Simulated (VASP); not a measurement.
# PbSe (Clausthalite): the relaxed cell at several levels, part 2 of 2

Aim: relax PbSe (Clausthalite) at several levels and hold each cell against experiment. LASPH is on for some levels and off for others; the table marks which. The start is a cell from a database of measured crystal structures.

VASP 6.6.1, plane waves and PAW; the level of theory is named at each step.

So far. Step 2 (Relaxation with PBE): It ends with forces that vanish by symmetry and a pressure of 0.02 GPa. The volume lies +4.7 % from that of the database's start. The conventional cell has a = 6.215 Å.

### 3. Relaxation with LDA

This step: LDA; plane waves and PAW (Pb_d, Se) (VASP 6.6.1).

LDA, the lowest rung, knows the local density alone.

Contents of INCAR:

```
SYSTEM = PbSe
PREC = Accurate
ENCUT = 520
EDIFF = 1E-06
NELM = 100
ISMEAR = -1
SIGMA = 0.05
LREAL = .FALSE.
ALGO = Normal
GGA = CA
NBANDS = 16
LORBIT = 11
LWAVE = .FALSE.
LCHARG = .FALSE.
KPAR = 2
IBRION = 2
NSW = 60
ISIF = 3
EDIFFG = -0.01
```

Contents of POSCAR:

```
PbSe
1.0
    0.0000000000      3.0606500000      3.0606500000
    3.0606500000      0.0000000000      3.0606500000
    3.0606500000      3.0606500000      0.0000000000
Pb Se
1 1
Direct
    0.0000000000      0.0000000000      0.0000000000
    0.5000000000      0.5000000000      0.5000000000
```

Contents of KPOINTS:

```
Automatic mesh
0
Gamma
6 6 6
0 0 0
```

The projector-augmented-wave data sets are Pb_d and Se (PBE family, release 64).

The run is started by

```bash
mpirun -np 2 vasp_std
```

The program printed:

```text
[banner, memory and clock lines left out]
running    2 mpi-ranks, on    1 nodes
 distrk:  each k-point on    1 cores,    2 groups
 distr:  one band on    1 cores,    1 groups

 POSCAR found type information on POSCAR PbSe
 POSCAR found :  2 types and       2 ions
|                                                                             |
|               ----> ADVICE to this user running VASP <----                  |
|                                                                             |
|     You enforced a specific xc type in the INCAR file but a different       |
|     [... a line on the potential file left out ...]
|     I HOPE YOU KNOW WHAT YOU ARE DOING!                                     |
|                                                                             |

 LDA part: xc-table for (Slater(with rela. corr.)+CA(PZ))
 , standard interpolation
 POSCAR, INCAR and KPOINTS ok, starting setup
 FFT: planning ... GRIDC
 FFT: planning ... GRID_SOFT
 FFT: planning ... GRID
 WAVECAR not read
 entering main loop
       N       E                     dE             d eps       ncg     rms          rms(c)
DAV:   1     0.149106780966E+03    0.14911E+03   -0.96801E+03   512   0.128E+03
DAV:   2     0.707414627416E+00   -0.14840E+03   -0.14415E+03   552   0.327E+02
DAV:   3    -0.958239278282E+01   -0.10290E+02   -0.10250E+02   672   0.856E+01
DAV:   4    -0.980193594049E+01   -0.21954E+00   -0.21949E+00   648   0.150E+01
DAV:   5    -0.981061386391E+01   -0.86779E-02   -0.86778E-02   744   0.269E+00    0.261E+00
DAV:   6    -0.950613225712E+01    0.30448E+00   -0.84158E-01   792   0.810E+00    0.142E+00
DAV:   7    -0.949822608736E+01    0.79062E-02   -0.99711E-02   640   0.203E+00    0.775E-01
DAV:   8    -0.949728342694E+01    0.94266E-03   -0.91572E-03   648   0.900E-01    0.121E-01
DAV:   9    -0.949692581190E+01    0.35762E-03   -0.21514E-03   784   0.374E-01    0.418E-02
DAV:  10    -0.949693604732E+01   -0.10235E-04   -0.11804E-04   656   0.102E-01    0.106E-02
DAV:  11    -0.949693680504E+01   -0.75772E-06   -0.65377E-06   696   0.175E-02
   1 F= -.94969368E+01 E0= -.94961119E+01  d E =-.949694E+01
 curvature:   0.00 expect dE= 0.000E+00 dE for cont linesearch  0.000E+00
 trial: gam= 0.00000 g(F)=  0.487E-60 g(S)=  0.386E-01 ort = 0.000E+00 (trialstep = 0.100E+01)
 search vector abs. value=  0.386E-01
 bond charge predicted
       N       E                     dE             d eps       ncg     rms          rms(c)
DAV:   1    -0.100595396445E+02   -0.56260E+00   -0.15483E+01   632   0.623E+01    0.404E+00
DAV:   2    -0.957859585319E+01    0.48094E+00   -0.95866E-01   664   0.182E+01    0.140E+00
DAV:   3    -0.950865803057E+01    0.69938E-01   -0.30489E-01   664   0.900E+00    0.266E-01
DAV:   4    -0.950939211136E+01   -0.73408E-03   -0.79277E-03   528   0.815E-01    0.860E-02
DAV:   5    -0.950945093263E+01   -0.58821E-04   -0.50508E-04   728   0.281E-01    0.400E-02
DAV:   6    -0.950945598897E+01   -0.50563E-05   -0.80104E-05   696   0.641E-02    0.804E-03
DAV:   7    -0.950945385080E+01    0.21382E-05   -0.48886E-06   624   0.178E-02    0.375E-03
DAV:   8    -0.950945378583E+01    0.64970E-07   -0.24484E-06   568   0.159E-02
   2 F= -.95094538E+01 E0= -.95081799E+01  d E =-.125170E-01
 trial-energy change:   -0.012517  1 .order   -0.012040   -0.038649    0.014569
 step:   0.7367(harm=  0.7262)  dis= 0.00000  next Energy=    -9.511363 (dE=-0.144E-01)
 bond charge predicted
       N       E                     dE             d eps       ncg     rms          rms(c)
DAV:   1    -0.954892038296E+01   -0.39467E-01   -0.11325E+00   632   0.183E+01    0.104E+00
DAV:   2    -0.951647519476E+01    0.32445E-01   -0.65430E-02   656   0.440E+00    0.372E-01
DAV:   3    -0.951132335219E+01    0.51518E-02   -0.22032E-02   656   0.241E+00    0.651E-02
DAV:   4    -0.951135645493E+01   -0.33103E-04   -0.54493E-04   544   0.231E-01    0.237E-02
DAV:   5    -0.951135894955E+01   -0.24946E-05   -0.86415E-05   688   0.132E-01    0.113E-02
DAV:   6    -0.951135666177E+01    0.22878E-05   -0.10106E-05   568   0.545E-02    0.215E-03
DAV:   7    -0.951135652339E+01    0.13838E-06   -0.59295E-07   376   0.814E-03
   3 F= -.95113565E+01 E0= -.95100943E+01  d E =-.144197E-01
 curvature:  -0.36 expect dE=-0.114E-05 dE for cont linesearch -0.114E-05
 trial: gam=-0.00894 g(F)=  0.478E-60 g(S)=  0.315E-05 ort = 0.349E-03 (trialstep = 0.947E+00)
 search vector abs. value=  0.356E-09
 reached required accuracy - stopping structural energy minimisation
```

Wall time 7.4 s (2 MPI ranks of Intel Xeon Platinum 8488C (Sapphire Rapids), shared host); peak memory 0.32 GiB; 14 s of CPU time.

From OUTCAR (step 3):

```text
The static configuration has the point symmetry O_h .

 Found     16 irreducible k-points:

   NELECT =      20.0000    total number of electrons

 E-fermi :   5.3014

 k-point     1 :       0.0000    0.0000    0.0000
  band No.  band energies     occupation
    ...
      6      -8.7123      2.00000
      7      -1.0723      2.00000
      8       3.1956      2.00000
      9       3.1956      2.00000
     10       3.1956      2.00000
     11       9.9415      0.00000
     12       9.9415      0.00000
     13       9.9415      0.00000
     14      11.6479      0.00000
     15      11.6479      0.00000
    ...

 k-point     2 :       0.1667    0.0000    0.0000
  band No.  band energies     occupation
    ...
      6      -8.4881      2.00000
      7      -1.8140      2.00000
      8       3.2762      2.00000
      9       3.2762      2.00000
     10       3.7070      2.00000
     11       8.2956      0.00000
     12       8.8328      0.00000
     13       8.8328      0.00000
     14      11.4120      0.00000
     15      12.2466      0.00000
    ...

  Total       -0.0065929     -0.0065929     -0.0065929     -0.0000000     -0.0000000      0.0000000
  in kB       -0.1915794     -0.1915794     -0.1915794     -0.0000000     -0.0000000      0.0000000
  external PRESSURE =      -0.1915794 kB  Pullay stress =       0.0000000 kB

  energy-cutoff  :      520.00
  volume of cell :       55.14
      direct lattice vectors                 reciprocal lattice vectors
    -0.000000000  3.020903789  3.020903789    -0.165513381  0.165513381  0.165513381
     3.020903789 -0.000000000  3.020903789     0.165513381 -0.165513381  0.165513381
     3.020903789  3.020903789  0.000000000     0.165513381  0.165513381 -0.165513381

 POSITION                                       TOTAL-FORCE (eV/Angst)
 -----------------------------------------------------------------------------------
      0.00000      0.00000      0.00000        -0.000000     -0.000000     -0.000000
      3.02090      3.02090      3.02090         0.000000      0.000000      0.000000
 -----------------------------------------------------------------------------------
    total drift:                                0.000000     -0.000000     -0.000000

  FREE ENERGIE OF THE ION-ELECTRON SYSTEM (eV)
  ---------------------------------------------------
  free  energy   TOTEN  =        -9.5113565234 eV

  energy  without entropy=       -9.5088320322  energy(sigma->0) =       -9.51009428

 total charge
# of ion       s       p       d       tot
------------------------------------------
    1        1.454   0.578   9.842  11.874
    2        1.478   2.314   0.021   3.813
--------------------------------------------------
tot          2.932   2.892   9.863  15.687

[... 8 parts as in an earlier step ...]

[... 5 further parts left out ...]
```

The gap is under twice the smearing width, so the edge states are partly filled and the run can't tell a small gap from a semimetal. The PAW data sets were made with PBE, though LDA sets exist; this is a small mismatch.

Relaxation path:

```
step  energy less that of the first step (eV)  largest force (eV/Å)  pressure (GPa)  volume (Å³)
   1                                   0.0000                0.0000           -2.04        57.34
   2                                  -0.0125                0.0000            0.81        54.36
   3                                  -0.0144                0.0000           -0.02        55.14
```

```
conventional cell, symmetrised  before  after  change
                         a (Å)   6.121  6.042  -1.3 %
                         b (Å)   6.121  6.042  -1.3 %
                         c (Å)   6.121  6.042  -1.3 %
              volume (Å³/atom)   28.67  27.57  -3.8 %
```

The relaxed structure:

```xyz
2
Lattice="0.0000 3.0209 3.0209 3.0209 0.0000 3.0209 3.0209 3.0209 0.0000" Properties=species:S:1:pos:R:3 pbc="T T T"
Pb    0.0000    0.0000    0.0000
Se    3.0209    3.0209    3.0209
```

This step gave:

```yaml
free_energy_toten: -9.511 eV
energy_at_zero_smearing: -9.510 eV
fermi_energy: 5.301 eV
pressure: -0.01916 GPa
scf_cycles_over_all_ionic_steps: 26
gap_on_the_k_mesh: 0.03060 eV
least_direct_gap_on_the_k_mesh: 0.03060 eV
```

It ends at 27.57 Å³/atom, -3.8 % from the start, with -0.02 GPa left. The conventional cell has a = 6.042 Å.

### 4. Relaxation with r2SCAN

This step: r2SCAN; plane waves and PAW (Pb_d, Se) (VASP 6.6.1).

r2SCAN adds the kinetic-energy density, costs more than a GGA and is run with LASPH.

INCAR: that of step 3 with these lines changed.

```diff
@@ -9,3 +9,4 @@
 ALGO = Normal
-GGA = CA
+METAGGA = R2SCAN
+LASPH = .TRUE.
 NBANDS = 16
```

POSCAR is that of step 3.

KPOINTS is that of step 3.

The run is started by

```bash
mpirun -np 2 vasp_std
```

The program printed:

```text
[banner, memory and clock lines left out]
running    2 mpi-ranks, on    1 nodes
[...]
[... a notice as in an earlier step ...]

 LDA part: xc-table for (None), standard interpolation
 POSCAR, INCAR and KPOINTS ok, starting setup
[...]
entering main loop
       N       E                     dE             d eps       ncg     rms          rms(c)
DAV:   1     0.868601315387E+02    0.86860E+02   -0.99171E+03   512   0.132E+03
DAV:   2    -0.658375342035E+02   -0.15270E+03   -0.14831E+03   552   0.335E+02
DAV:   3    -0.764335562294E+02   -0.10596E+02   -0.10556E+02   664   0.882E+01
DAV:   4    -0.766594339452E+02   -0.22588E+00   -0.22582E+00   640   0.154E+01
[...]
DAV:  11    -0.719335443535E+02   -0.82553E-04   -0.22903E-04   672   0.186E-01    0.318E-02
DAV:  12    -0.719335274478E+02    0.16906E-04   -0.53291E-05   680   0.116E-01    0.496E-03
DAV:  13    -0.719335279640E+02   -0.51616E-06   -0.47889E-06   648   0.269E-02
   1 F= -.71933528E+02 E0= -.71933490E+02  d E =-.719335E+02
[...]
DAV:   8    -0.719395299628E+02   -0.79024E-06   -0.49769E-06   616   0.297E-02
   2 F= -.71939530E+02 E0= -.71939517E+02  d E =-.600200E-02
 trial-energy change:   -0.006002  1 .order   -0.006282   -0.020110    0.007546
 step:   0.7148(harm=  0.7271)  dis= 0.00000  next Energy=   -71.940613 (dE=-0.708E-02)
[...]
N       E                     dE             d eps       ncg     rms          rms(c)
DAV:   1    -0.719603219600E+02   -0.20793E-01   -0.64132E-01   648   0.131E+01    0.775E-01
DAV:   2    -0.719431955158E+02    0.17126E-01   -0.35519E-02   672   0.319E+00    0.290E-01
DAV:   3    -0.719405412619E+02    0.26543E-02   -0.11691E-02   648   0.179E+00    0.580E-02
DAV:   4    -0.719406001597E+02   -0.58898E-04   -0.25497E-04   568   0.139E-01    0.427E-02
DAV:   5    -0.719406356549E+02   -0.35495E-04   -0.82482E-05   584   0.841E-02    0.921E-03
DAV:   6    -0.719406333156E+02    0.23393E-05   -0.10834E-05   624   0.323E-02    0.250E-03
DAV:   7    -0.719406321319E+02    0.11837E-05   -0.14436E-06   512   0.163E-02    0.112E-03
DAV:   8    -0.719406317079E+02    0.42405E-06   -0.35067E-07   304   0.818E-03
   3 F= -.71940632E+02 E0= -.71940614E+02  d E =-.710374E-02
[...]
reached required accuracy - stopping structural energy minimisation
```

Wall time 37 s (2 MPI ranks); peak memory 0.38 GiB; 73 s of CPU time.

Parts of OUTCAR (step 4):

```text
  Total       -0.0027605     -0.0027605     -0.0027605      0.0000000      0.0000000      0.0000000
  in kB       -0.0750653     -0.0750653     -0.0750653      0.0000000      0.0000000      0.0000000
  external PRESSURE =      -0.0750653 kB  Pullay stress =       0.0000000 kB

 POSITION                                       TOTAL-FORCE (eV/Angst)
 -----------------------------------------------------------------------------------
      0.00000      0.00000      0.00000         0.000000     -0.000000      0.000000
      3.08847      3.08847      3.08847        -0.000000      0.000000     -0.000000
 -----------------------------------------------------------------------------------
    total drift:                                0.000000     -0.000000     -0.000000

  FREE ENERGIE OF THE ION-ELECTRON SYSTEM (eV)
  ---------------------------------------------------
  free  energy   TOTEN  =       -71.9406317079 eV

  energy  without entropy=      -71.9405967205  energy(sigma->0) =      -71.94061421

[... 2 parts as in an earlier step ...]

[... 2 further parts left out ...]
[key lines of the parts left out:]
E-fermi :   4.8931
```

The PAW data sets were made with PBE, which is usual practice but a small mismatch for other functionals.

Relaxation path:

```
step  energy less that of the first step (eV)  largest force (eV/Å)  pressure (GPa)  volume (Å³)
   1                                   0.0000                0.0000            1.47        57.34
   2                                  -0.0060                0.0000           -0.53        59.56
   3                                  -0.0071                0.0000           -0.01        58.92
```

```
conventional cell, symmetrised  before  after  change
                         a (Å)   6.121  6.177  +0.9 %
                         b (Å)   6.121  6.177  +0.9 %
                         c (Å)   6.121  6.177  +0.9 %
              volume (Å³/atom)   28.67  29.46  +2.8 %
```

The relaxed structure:

```xyz
2
Lattice="0.0000 3.0885 3.0885 3.0885 0.0000 3.0885 3.0885 3.0885 0.0000" Properties=species:S:1:pos:R:3 pbc="T T T"
Pb    0.0000    0.0000    0.0000
Se    3.0885    3.0885    3.0885
```

It ends at 29.46 Å³/atom, +2.8 % from the start, with -0.01 GPa left. The conventional cell has a = 6.177 Å.

### 5. Relaxation with PBE + D3(BJ)

This step: PBE with D3(BJ); plane waves and PAW (Pb_d, Se) (VASP 6.6.1).

A dispersion term adds the long-range attraction that semilocal functionals lack. D3 with Becke-Johnson damping keeps a finite attraction at short range.

INCAR: that of step 4 with these lines changed.

```diff
@@ -9,4 +9,4 @@
 ALGO = Normal
-METAGGA = R2SCAN
-LASPH = .TRUE.
+GGA = PE
+IVDW = 12
 NBANDS = 16
```

POSCAR is that of step 4.

KPOINTS is that of step 4.

The run is started by

```bash
mpirun -np 2 vasp_std
```

The program printed:

```text
[... set-up lines as in an earlier step ...]
 entering main loop
       N       E                     dE             d eps       ncg     rms          rms(c)
[... 12 cycles as in an earlier step ...]
   1 F= -.89180243E+01 E0= -.89176524E+01  d E =-.891802E+01
[...]
N       E                     dE             d eps       ncg     rms          rms(c)
DAV:   1    -0.819333934399E+01   -0.11900E-01   -0.21583E-01   632   0.772E+00    0.449E-01
DAV:   2    -0.818733584499E+01    0.60035E-02   -0.11618E-02   672   0.183E+00    0.167E-01
DAV:   3    -0.818630634859E+01    0.10295E-02   -0.43698E-03   656   0.104E+00    0.310E-02
DAV:   4    -0.818630913550E+01   -0.27869E-05   -0.10816E-04   536   0.106E-01    0.112E-02
DAV:   5    -0.818630677193E+01    0.23636E-05   -0.16817E-05   696   0.578E-02    0.526E-03
DAV:   6    -0.818630658776E+01    0.18417E-06   -0.13757E-06   352   0.204E-02
   2 F= -.89182107E+01 E0= -.89178896E+01  d E =-.186400E-03
 trial-energy change:   -0.000186  1 .order   -0.000189   -0.000536    0.000158
 step:   0.7722(harm=  0.7722)  dis= 0.00000  next Energy=    -8.918231 (dE=-0.207E-03)
[...]
N       E                     dE             d eps       ncg     rms          rms(c)
DAV:   1    -0.818563084355E+01    0.67593E-03   -0.11177E-02   632   0.174E+00    0.103E-01
DAV:   2    -0.818531382942E+01    0.31701E-03   -0.60771E-04   672   0.420E-01    0.380E-02
DAV:   3    -0.818526152986E+01    0.52300E-04   -0.22636E-04   648   0.237E-01    0.719E-03
DAV:   4    -0.818526397397E+01   -0.24441E-05   -0.55884E-06   544   0.238E-02    0.255E-03
DAV:   5    -0.818526461359E+01   -0.63962E-06   -0.66594E-07   280   0.124E-02
   3 F= -.89182311E+01 E0= -.89178991E+01  d E =-.206771E-03
[...]
reached required accuracy - stopping structural energy minimisation
```

Run time: 9 s. Hardware: 2 MPI ranks; peak memory 0.36 GiB.

OUTCAR, selected parts (step 5):

```text
 Edisp (eV)   -0.73190

 Edisp (eV)   -0.73297

  Total      -0.00002    -0.00002    -0.00002     0.00000     0.00000    -0.00000
  in kB      -0.00068    -0.00068    -0.00068     0.00000     0.00000    -0.00000
  external pressure =       -0.00 kB  Pullay stress =        0.00 kB

 POSITION                                       TOTAL-FORCE (eV/Angst)
 -----------------------------------------------------------------------------------
      0.00000      0.00000      0.00000        -0.000000      0.000000     -0.000000
      3.06556      3.06556      3.06556         0.000000     -0.000000      0.000000
 -----------------------------------------------------------------------------------
    total drift:                                0.000000     -0.000000     -0.000000

  FREE ENERGIE OF THE ION-ELECTRON SYSTEM (eV)
  ---------------------------------------------------
  free  energy   TOTEN  =        -8.9182310905 eV

  energy  without entropy=       -8.9175670404  energy(sigma->0) =       -8.91789907

[... 2 parts as in an earlier step ...]

[... 2 further parts left out ...]
[key lines of the parts left out:]
E-fermi :   5.1578
```

The steps of the relaxation:

```
step  energy less that of the first step (eV)  largest force (eV/Å)  pressure (GPa)  volume (Å³)
   1                                   0.0000                0.0000            0.24        57.34
   2                                  -0.0002                0.0000           -0.07        57.70
   3                                  -0.0002                0.0000            0.00        57.62
```

```
conventional cell, symmetrised  before  after  change
                         a (Å)   6.121  6.131  +0.2 %
                         b (Å)   6.121  6.131  +0.2 %
                         c (Å)   6.121  6.131  +0.2 %
              volume (Å³/atom)   28.67  28.81  +0.5 %
```

Final coordinates:

```xyz
2
Lattice="0.0000 3.0656 3.0656 3.0656 0.0000 3.0656 3.0656 3.0656 0.0000" Properties=species:S:1:pos:R:3 pbc="T T T"
Pb    0.0000    0.0000    0.0000
Se    3.0656    3.0656    3.0656
```

It ends at 28.81 Å³/atom, +0.5 % from the start, with 0.00 GPa left. The conventional cell has a = 6.131 Å. Against plain PBE, the dispersion term moves a by -1.4 %.

### 6. The cells as a table

This step: relaxed cells at several levels; plane waves and PAW (VASP 6.6.1).

This step runs nothing: it gathers the runs above.

Lengths are those of the conventional cell; cost is the wall time of each run, as given at its step, times its ranks, without the set-up around it; LASPH differs between rows, which moves results and costs too. Results by level, by row:

```
       level  volume (Å³/atom)  change from the start (%)  a (Å)  cost (core minutes)  LASPH
         PBE             30.01                        4.7  6.215                0.307    off
         LDA             27.57                       -3.8  6.042                0.247    off
      r2SCAN             29.46                        2.8  6.177                 1.23     on
PBE + D3(BJ)             28.81                        0.5  6.131                  0.3    off
```

### 7. What came out

* volume, PBE: 30.01 Å³/atom
* volume, LDA: 27.57 Å³/atom
* volume, r2SCAN: 29.46 Å³/atom
* volume, PBE + D3(BJ): 28.81 Å³/atom

For PbSe (Clausthalite) the levels give volumes between 27.57 Å³/atom (LDA) and 30.01 Å³/atom (PBE), a spread of 8.9 %, while the cost of the finished runs spans a factor of 5. Against the volume of the start, a cell from experiment, PBE + D3(BJ) comes nearest (+0.5 %) and PBE lies farthest (+4.7 %); thermal expansion is in that cell alone. Within 2 % of it: PBE + D3(BJ). The costs hold the number of ionic steps as well as the price of the functional. Adding D3(BJ) to PBE changes the volume by -4.0 % (a by -1.4 %). Within 0.02 Å all end in space group Fm-3m; the runs can't lower the symmetry of the start. Spin-orbit coupling is left out. LASPH is on for some levels and off for others, so differences between them are not the functional's alone. Each is a single relaxation on the plane waves of the start cell, so larger changes of volume carry a basis-set error that was not tested here. Zero-point and thermal expansion are not included.

[Lines on the potential files, build, host, timing and source positions are cut from VASP's logs without a mark.]

[Logs are printed without paths, hosts, clocks, repeated set-up lines and the standing remarks that a program may print on its own settings, such as how far it seeks lower states.]

[Hosts, paths, dates, database ids (printed as entryN), source tags and the programs' standing remarks are cut or masked in the printed files.]

[A measured line is paired with the nearest computed mode of its activity, which favours agreement.]

[In band tables of VASP the shares of atoms and orbitals are scaled to a sum of 1 inside the atoms' spheres.]
